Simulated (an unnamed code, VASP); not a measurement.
# CdTe in two plane-wave programs, part 2 of 3

Wanted: the spread between two codes on one cell, functional and k mesh.

VASP 6.6.1 and the unnamed code.

So far: The structure; VASP: single point, revPBE.

The database entry behind the starting cell differs from later determinations by our own check (an axis about 1.1 % short against later determinations), so it need not match the best structure at ambient conditions.

## Step 3: unnamed code: single point, revPBE

Level of this step: the unnamed code beside VASP: Kohn-Sham DFT, plane waves, revPBE (unnamed code).

The unnamed code runs on its default PAW (the set named soft_2) files.

The same cell, functional, mesh and smearing now go to the unnamed code, which takes its cutoff from its data sets.

File input.yaml:

```yaml
crystal:
  lattice:
    - [9.0651089348, 0.0, 0.0]
    - [0.0, 6.41, 0.0]
    - [0.0, 0.0, 26.6725544674]
  atoms:
    - { symbol: Cd, position: [0.25, 0.5, 0.31268096] }
    - { symbol: Cd, position: [0.75, 0.5, 0.31268096] }
    - { symbol: Cd, position: [0.5, 0.0693938534, 0.4119329204] }
    - { symbol: Cd, position: [0.0, 0.0693938534, 0.4119329204] }
    - { symbol: Cd, position: [0.75, 0.4883678222, 0.4702643885] }
    - { symbol: Cd, position: [0.25, 0.4883678222, 0.4702643885] }
    - { symbol: Te, position: [0.5, 0.25, 0.31268096] }
    - { symbol: Te, position: [0.0, 0.25, 0.31268096] }
    - { symbol: Te, position: [0.75, 0.7976953274, 0.3954483316] }
    - { symbol: Te, position: [0.25, 0.7976953274, 0.3954483316] }
    - { symbol: Te, position: [0.0, 0.2761664885, 0.5059770944] }
    - { symbol: Te, position: [0.5, 0.2761664885, 0.5059770944] }
hamiltonian:
  xc: revpbe
  pseudopotentials: { kind: paw }
kpoints:
  mp_grid: { grid: [2, 3, 1] }
scf:
  occupations: { method: gaussian, width: 0.05 }
  n_extra_bands: 7
efield:
  axis: 3
  dipole_correction: true
  ramp_width: 0.04
output:
  forces: true
  eigenvalues: true
```

Started as:

```
dft run input.yaml --threads 4 --pin off --max-ram 9216MiB --backend cpu --events-out ev --progress --plain --runs-dir out
```

Numbers of over 12 decimals in the logs are rounded to 6 here.

The log of the run:

```text
scf.n_extra_bands = 7 over 108 filled bands (N_el = 216.0): the run solves 115 bands
Engine: dft, aarch64-unknown-linux-gnu
Pseudopotentials: kind: paw
Pseudopotential: Cd, paw, valence charge 20, recommended cutoff 420 eV (normal), Cd.paw
Pseudopotential: Te, paw, valence charge 16, recommended cutoff 420 eV (normal), Te.paw
Functional definition: revPBE
  parameter kappa = 1.245
  parameter beta = 0.066725
  exchange = pbe_x(kappa = kappa, mu = beta*pi^2/3)
  correlation = pbe_c(beta = beta)
Crystal: 12 atoms, lattice volume = 1549.871 Å³
Basis set: ecut = 420 eV, 30295 PW (Γ), exchange–correlation on 128×90×360 points (8 copies of the dense FFT grid, shifted against one another)
Bands: 115, of which v1, the nominal top of the filled ones, is band 108 counted from 1 (107 counted from 0)
Symmetry: 4 space group operations
Space group: Pm (ITA 6), of the structure as read, at distance tolerance 1.2e-4 Å
k-points: 4 of 6 (time reversal used)
Non-local potential: Cd, projectors of the file, l = 0: 3, l = 1: 2, l = 2: 2, l = 3: 1
Non-local potential: Te, projectors of the file, l = 0: 2, l = 1: 2, l = 2: 2, l = 3: 2
PAW form: soft (Blöchl's): semilocal exchange-correlation on the pseudo side does not see the compensation charge
PAW frozen core: Cd, regenerated for the run's functional, and the local potential with it (the file was generated under x = pbe(κ = 0.804, μ = 0.219515), c = pbe(β = 0.066725))
PAW frozen core: Te, regenerated for the run's functional, and the local potential with it (the file was generated under x = pbe(κ = 0.804, μ = 0.219515), c = pbe(β = 0.066725))
PAW one-centre angular grid: Cd, 590 points (default); XC on 64 Gauss nodes
PAW one-centre angular grid: Te, 590 points (default); XC on 64 Gauss nodes
Initial density: superposition of atomic densities (neutral atoms: chi_scale 0, normalization atom), corrected by the library's trained network
Initial wavefunctions: pseudopotential atomic-orbital guess
Functional: x = revpbe(κ = 1.245, μ = 0.219515), c = pbe(β = 0.066725)
SCF iter   1: F=—  HF=-91483.756640 eV  |F-HF|=—  |Δ(HF+E_count)|=         —  Δρ=1.10e-3  dr2=5.18e-2  ethr=1.77e-3  p=-0.144 e·Å  D=-1.68e-2 V/Å  ΔV_dip=0.45 eV  dr2_dipole=1.55e-3  V_vac-E_F(+/−)=4.48/4.03 eV  ⟨swp⟩=9.2  Hψ=2200  notcnv=0
efield: sawtooth ramp at fractional position 0.8893 (placed from the atoms, in the widest stretch of the axis that holds none; the zero of the levels goes with the place), width 0.0400; the density the first Hamiltonian is built on has a dipole p = -0.144 e·Å; the dipole correction subtracts the counter field D = -1.68e-2 V/Å, which shifts the + side's vacuum level by +0.45 eV against the − side's; the planar-averaged density in the ramp window peaks in size at 1.4e-6 e/Å³
preconditioner: auto → Resta (q_TF=auto, 1.964 Å⁻¹)  ε∞=2.2  [insulator: Δε(μ)=1.144 eV  Ē_g=8.798 eV  σ=0.050 eV  W_gap=1.00  n_scr=188 (ndim 8)  ℏωp=9.8 eV  f_vac=0.707  D(μ)=0.00/eV (n_scr^D=0)  ε∞_Penn≈2.2  vacuum switching on, ρ_ref=5.6e-3 e/Å³]
SCF iter   2: F=—  HF=-91483.751937 eV  |F-HF|=—  |Δ(HF+E_count)|=   4.70e-3  Δρ=4.19e-4  dr2=6.52e-3  ethr=2.40e-5  p=-0.111 e·Å  D=-1.30e-2 V/Å  ΔV_dip=0.35 eV  dr2_dipole=1.09e-3  V_vac-E_F(+/−)=4.45/4.10 eV  ⟨swp⟩=3.0  Hψ=808  notcnv=0  defer=6
SCF iter   3: F=—  HF=-91483.752355 eV  |F-HF|=—  |Δ(HF+E_count)|=   4.19e-4  Δρ=2.48e-4  dr2=2.24e-3  ethr=3.02e-6  p=-0.143 e·Å  D=-1.67e-2 V/Å  ΔV_dip=0.45 eV  dr2_dipole=3.22e-4  V_vac-E_F(+/−)=4.48/4.04 eV  ⟨swp⟩=2.0  Hψ=640  notcnv=0  defer=6
SCF iter   4: F=—  HF=-91483.752870 eV  |F-HF|=—  |Δ(HF+E_count)|=   5.15e-4  Δρ=1.32e-4  dr2=7.06e-4  ethr=1.04e-6  p=-0.131 e·Å  D=-1.53e-2 V/Å  ΔV_dip=0.41 eV  dr2_dipole=5.66e-5  V_vac-E_F(+/−)=4.45/4.04 eV  ⟨swp⟩=2.0  Hψ=524  notcnv=0  defer=6
SCF iter   5: F=—  HF=-91483.753096 eV  |F-HF|=—  |Δ(HF+E_count)|=   2.26e-4  Δρ=5.36e-5  dr2=6.20e-5  ethr=3.27e-7  p=-0.137 e·Å  D=-1.59e-2 V/Å  ΔV_dip=0.43 eV  dr2_dipole=1.68e-8  V_vac-E_F(+/−)=4.46/4.03 eV  ⟨swp⟩=2.0  Hψ=526  notcnv=0  defer=6
SCF iter   6: F=—  HF=-91483.753186 eV  |F-HF|=—  |Δ(HF+E_count)|=   8.99e-5  Δρ=1.66e-5  dr2=6.28e-6  ethr=2.87e-8  p=-0.137 e·Å  D=-1.60e-2 V/Å  ΔV_dip=0.43 eV  dr2_dipole=4.11e-9  V_vac-E_F(+/−)=4.45/4.03 eV  ⟨swp⟩=2.0  Hψ=674  notcnv=0  defer=6
SCF iter   7: F=—  HF=-91483.753200 eV  |F-HF|=—  |Δ(HF+E_count)|=   1.38e-5  Δρ=5.54e-6  dr2=6.50e-7  ethr=2.91e-9  p=-0.137 e·Å  D=-1.60e-2 V/Å  ΔV_dip=0.43 eV  dr2_dipole=9.86e-9  V_vac-E_F(+/−)=4.45/4.03 eV  ⟨swp⟩=2.0  Hψ=670  notcnv=0  defer=6
SCF iter   8: F=-91483.753201 eV  HF=-91483.753201 eV  |F-HF|=1.70e-7  |Δ(HF+E_count)|=   1.51e-6  Δρ=1.98e-6  dr2=7.93e-8  ethr=4.63e-11  p=-0.137 e·Å  D=-1.60e-2 V/Å  ΔV_dip=0.43 eV  dr2_dipole=1.29e-10  V_vac-E_F(+/−)=4.45/4.03 eV  ⟨swp⟩=11.5  Hψ=2041  notcnv=0
SCF 1 converged in 8 iterations: F = -91483.753201 eV  dr2 = 7.93e-8
  greatest PAW one-centre occupation: 1.000 electrons in one spin orbital (limit 2), on the Cd atom at site 5 (counted from 0), in its partial waves of l = 0
SCF converged after 8 iterations
Free energy (F): -91483.753201 eV
Harris-Foulkes:  -91483.753201 eV  (|F-HF|=1.70e-7)
Internal energy: -91483.753201 eV  (E = F + TS)
E sigma→0 (E₀):  -91483.753201 eV
Fermi energy:    -0.973525 eV
Dipole field:    D = -0.015997 V/Å  (p = -0.137012 e·Å, saw-weighted, corrected)
Work function:   Φ+ = 4.4541 eV   Φ− = 4.0274 eV
Levels:          The Fermi level and band energies are counted from a zero that moves with the ramp; work functions are not
--- Per-component energies (eV) ---
  E_band       = -6669.385754
  E_kinetic    = 4105.246206
  E_local      = -213915.775427  (includes V_loc(G=0)·N_el)
  E_nonlocal   = -1670.191352
  E_hartree    = 106139.340191
  E_xc         = -1803.584825
  E_vxc        = -1946.285783  (∫ρ·V_xc dr)
  E_paw        = -52548.056841  (= ΣΔE_a)
  E_vpaw       = -5520.327889  (= ΣTr[D̂ρ^β])
  E_aug_tail   = -0.001029  (compensation charges beyond the density's cutoff)
  E_efield     = 0.001096  (sawtooth field / dipole correction)
  E_vefield    = -0.752387  (∫n·V_field dr)
  E_ewald      = 68209.918591
  E_core_change = -0.649809  (= ΣΔE_core)
  E_smearing   = -0.000000  (= −TS)
  E_closure    = 0.000000  (closes the sum)
  Σ components = -91483.753201   (vs F -91483.753201, Δ=0.00e0)
--- Forces (eV/Å), atoms counted from 1 ---
  atom   1  Cd     0.00000000    -0.05880447     0.55680997
  atom   2  Cd     0.00000000    -0.05880447     0.55680997
  atom   3  Cd     0.00000000    -0.00836966     0.02379580
  atom   4  Cd     0.00000000    -0.00836966     0.02379580
  atom   5  Cd     0.00000000    -0.00240375     0.02086388
  atom   6  Cd     0.00000000    -0.00240375     0.02086388
  atom   7  Te    -0.00000000     0.05670441    -0.56258800
  atom   8  Te    -0.00000000     0.05670441    -0.56258800
  atom   9  Te    -0.00000000    -0.00405279    -0.00558433
  atom  10  Te    -0.00000000    -0.00405279    -0.00558433
  atom  11  Te    -0.00000000     0.01693307    -0.03328714
  atom  12  Te    -0.00000000     0.01693307    -0.03328714
  max |Σ_I F_I| component: 2.03e-5 eV/Å
--- Band table (eV) ---
  k-point 0: bands = [... 104 lower, -2.2779, -2.2757, -2.1376, -1.5561, -0.3909, 0.2420, 0.7790, 0.8708, ... 3 higher]
  k-point 1: bands = [... 104 lower, -2.2540, -2.1606, -2.1184, -1.9126, -0.0490, 0.1577, 0.7222, 0.9573, ... 3 higher]
  k-point 2: bands = [... 104 lower, -2.3612, -2.3612, -2.2622, -2.2622, 0.2451, 0.2451, 1.1168, 1.1168, ... 3 higher]
  k-point 3: bands = [... 104 lower, -2.3522, -2.3522, -2.2115, -2.2115, 0.3141, 0.3141, 1.1824, 1.1824, ... 3 higher]
```

Run time: 25 s. Hardware: 4 threads of Arm Neoverse V1, shared host; peak memory 3.1 GiB.

## Step 4: Side by side

Known differences besides the potentials themselves: the data sets hold 216 valence electrons in the unnamed code (default PAW (the set named soft_2) files) and 108 in VASP; the cutoff is 420 eV in the unnamed code and 300 eV in VASP (PREC = Normal, projectors in real space); the unnamed code makes its cores anew for this functional, VASP keeps those of its PBE data sets; VASP leaves aspherical gradient terms in its spheres out (LASPH is not set), the unnamed code keeps them. Total energies have different zeros and are not compared.

Compared:

| quantity | unnamed code | VASP | difference |
| --- | --- | --- | --- |
| gap on the k mesh (eV) | 1.165 | 1.150 | +0.015 |

Forces on 7 of the 12 atoms, those with the largest forces and the largest differences (eV/Å; atoms numbered as in POSCAR):

| atom | unnamed code x, y, z | VASP x, y, z |
| --- | --- | --- |
| Cd1 | 0.000, -0.059, 0.557 | 0.000, -0.043, 0.553 |
| Cd2 | 0.000, -0.059, 0.557 | 0.000, -0.043, 0.553 |
| Cd3 | 0.000, -0.008, 0.024 | 0.000, -0.001, 0.023 |
| Te7 | 0.000, 0.057, -0.563 | 0.000, 0.040, -0.580 |
| Te8 | 0.000, 0.057, -0.563 | 0.000, 0.040, -0.580 |
| Te11 | 0.000, 0.017, -0.033 | 0.000, 0.000, -0.008 |
| Te12 | 0.000, 0.017, -0.033 | 0.000, 0.000, -0.008 |

The forces differ by 10 meV/Å r.m.s., which is 5.4 % of the r.m.s. force of 0.19 eV/Å (both taken over all components). A gap on the mesh is an upper bound, since the band edges may lie between its points.

## Step 5: VASP: single point, PBE

With cell and atoms fixed, the geometry can't cause a difference; cores, projectors, grids and the points listed under the comparison can.

File INCAR:

```
SYSTEM = CdTe
PREC = Normal
ENCUT = 300
EDIFF = 1E-05
NELM = 120
ISMEAR = 0
SIGMA = 0.05
LREAL = Auto
ALGO = Fast
GGA = PE
NBANDS = 66
LORBIT = 11
LWAVE = .FALSE.
LCHARG = .FALSE.
NCORE = 4
IDIPOL = 3
LDIPOL = .TRUE.
DIPOL = 0.5 0.5 0.401
```

File POSCAR:

```
CdTe
1.0
    9.0651089348      0.0000000000      0.0000000000
    0.0000000000      6.4100000000      0.0000000000
    0.0000000000      0.0000000000     26.6725544674
Cd Te
6 6
Direct
    0.2500000000      0.5000000000      0.3126809600
    0.7500000000      0.5000000000      0.3126809600
    0.5000000000      0.0693938534      0.4119329204
    0.0000000000      0.0693938534      0.4119329204
    0.7500000000      0.4883678222      0.4702643885
    0.2500000000      0.4883678222      0.4702643885
    0.5000000000      0.2500000000      0.3126809600
    0.0000000000      0.2500000000      0.3126809600
    0.7500000000      0.7976953274      0.3954483316
    0.2500000000      0.7976953274      0.3954483316
    0.0000000000      0.2761664885      0.5059770944
    0.5000000000      0.2761664885      0.5059770944
```

File KPOINTS:

```
Automatic mesh
0
Gamma
2 3 1
0 0 0
```

The projector-augmented-wave data sets are Cd and Te (PBE family, release 64).

Started as:

```
mpirun -np 4 vasp_std
```

The log of the run:

```text
[banner, memory and clock lines left out]
running    4 mpi-ranks, on    1 nodes
[...]
LDA part: xc-table for (Slater+PW92), standard interpolation
 POSCAR, INCAR and KPOINTS ok, starting setup
[...]
entering main loop
       N       E                     dE             d eps       ncg     rms          rms(c)
DAV:   1     0.826388202653E+03    0.82639E+03   -0.26675E+04   536   0.766E+02
DAV:   2     0.639523351295E+02   -0.76244E+03   -0.73530E+03   728   0.221E+02
DAV:   3    -0.262467181919E+02   -0.90199E+02   -0.89665E+02   600   0.891E+01
DAV:   4    -0.286679137248E+02   -0.24212E+01   -0.24172E+01   624   0.157E+01
[...]
RMM:  18    -0.265946694867E+02   -0.15064E-04   -0.25980E-06   282   0.392E-03    0.718E-03
RMM:  19    -0.265946976619E+02   -0.28175E-04   -0.78444E-06   354   0.550E-03    0.434E-03
RMM:  20    -0.265947071957E+02   -0.95337E-05   -0.61186E-07   198   0.277E-03
   1 F= -.26594707E+02 E0= -.26594707E+02  d E =-.105569E-11
```

OUTCAR, selected parts (step 5):

```text
  Total        2.6196159     -0.7726650     -1.7987624      0.0000000      0.1213026      0.0000000
  in kB        2.7080242     -0.7987413     -1.8594681      0.0000000      0.1253964      0.0000000
  external PRESSURE =       0.0166049 kB  Pullay stress =       0.0000000 kB

 POSITION                                       TOTAL-FORCE (eV/Angst)
 -----------------------------------------------------------------------------------
      2.26628      3.20500      8.34000        -0.000000     -0.100900      0.636071
      6.79883      3.20500      8.34000        -0.000000     -0.100900      0.636071
      4.53255      0.44481     10.98730        -0.000000     -0.003157      0.007280
      0.00000      0.44481     10.98730        -0.000000     -0.003157      0.007280
      6.79883      3.13044     12.54315        -0.000000     -0.042886     -0.019020
      2.26628      3.13044     12.54315        -0.000000     -0.042886     -0.019020
      4.53255      1.60250      8.34000        -0.000000      0.098869     -0.463439
      0.00000      1.60250      8.34000        -0.000000      0.098869     -0.463439
      6.79883      5.11323     10.54762        -0.000000      0.002982      0.009404
      2.26628      5.11323     10.54762         0.000000      0.002982      0.009404
      0.00000      1.77023     13.49570        -0.000000      0.045091     -0.170296
      4.53255      1.77023     13.49570        -0.000000      0.045091     -0.170296
 -----------------------------------------------------------------------------------
    total drift:                               -0.000000     -0.035507     -0.033439

  FREE ENERGIE OF THE ION-ELECTRON SYSTEM (eV)
  ---------------------------------------------------
  free  energy   TOTEN  =       -26.5947071957 eV

  energy  without entropy=      -26.5947071957  energy(sigma->0) =      -26.59470720

[... 1 part as in an earlier step ...]

[... 2 further parts left out ...]
[key lines of the parts left out:]
E-fermi :  -2.7507
```

## Step 6: unnamed code: single point, PBE

The same cell, functional, mesh and smearing now go to the unnamed code, which takes its cutoff from its data sets.

Edit input.yaml of step 3 so:

```diff
@@ -19,3 +19,3 @@
 hamiltonian:
-  xc: revpbe
+  xc: pbe
   pseudopotentials: { kind: paw }
@@ -33 +33,5 @@
   eigenvalues: true
+  write_density: true
+  write_potential: true
+  elf: true
+  volumetric_format: npy
```

Started as:

```
dft run input.yaml --threads 4 --pin off --max-ram 9216MiB --backend cpu --events-out ev --progress --plain --runs-dir out
```

The log of the run:

```text
[...]
Crystal: 12 atoms, lattice volume = 1549.871 Å³
Basis set: ecut = 420 eV, 30295 PW (Γ), exchange–correlation on 128×90×360 points (8 copies of the dense FFT grid, shifted against one another)
Bands: 115, of which v1, the nominal top of the filled ones, is band 108 counted from 1 (107 counted from 0)
Symmetry: 4 space group operations
[...]
k-point 1: bands = [... 104 lower, -2.3425, -2.2512, -2.2095, -2.0009, -0.2021, 0.0147, 0.5700, 0.8104, ... 3 higher]
  k-point 2: bands = [... 104 lower, -2.4544, -2.4544, -2.3525, -2.3525, 0.1028, 0.1028, 0.9664, 0.9664, ... 3 higher]
  k-point 3: bands = [... 104 lower, -2.4477, -2.4477, -2.2997, -2.2997, 0.1722, 0.1722, 1.0458, 1.0458, ... 3 higher]
[key lines of the parts left out:]
SCF converged after 8 iterations
Free energy (F): -91409.778825 eV
Fermi energy:    -1.098384 eV
Dipole field:    D = -0.014863 V/Å  (p = -0.127303 e·Å, saw-weighted, corrected)
Work function:   Φ+ = 4.5641 eV   Φ− = 4.1677 eV
```

The job ended after 28 s (4 threads; peak memory 3.1 GiB).

## Step 7: Side by side

Both answers:

| quantity | unnamed code | VASP | difference |
| --- | --- | --- | --- |
| gap on the k mesh (eV) | 1.087 | 1.074 | +0.013 |

Forces on 7 of the 12 atoms, those with the largest forces and the largest differences (eV/Å; atoms numbered as in POSCAR):

| atom | unnamed code x, y, z | VASP x, y, z |
| --- | --- | --- |
| Cd1 | 0.000, -0.118, 0.640 | 0.000, -0.101, 0.636 |
| Cd2 | 0.000, -0.118, 0.640 | 0.000, -0.101, 0.636 |
| Cd5 | 0.000, -0.044, -0.015 | 0.000, -0.043, -0.019 |
| Te7 | 0.000, 0.116, -0.446 | 0.000, 0.099, -0.463 |
| Te8 | 0.000, 0.116, -0.446 | 0.000, 0.099, -0.463 |
| Te11 | 0.000, 0.062, -0.196 | 0.000, 0.045, -0.170 |
| Te12 | 0.000, 0.062, -0.196 | 0.000, 0.045, -0.170 |

The forces differ by 10 meV/Å r.m.s., which is 5.4 % of the r.m.s. force of 0.19 eV/Å (both taken over all components). A gap on the mesh is an upper bound, since the band edges may lie between its points.

[end of part 2 of 3]

[Lines on the potential files, build, host, timing and source positions are cut from VASP's logs without a mark.]

[Logs are printed without paths, hosts, clocks, repeated set-up lines and the standing remarks that a program may print on its own settings, such as how far it seeks lower states.]

[Hosts, paths, dates, database ids (printed as entryN), source tags and the programs' standing remarks are cut or masked in the printed files.]
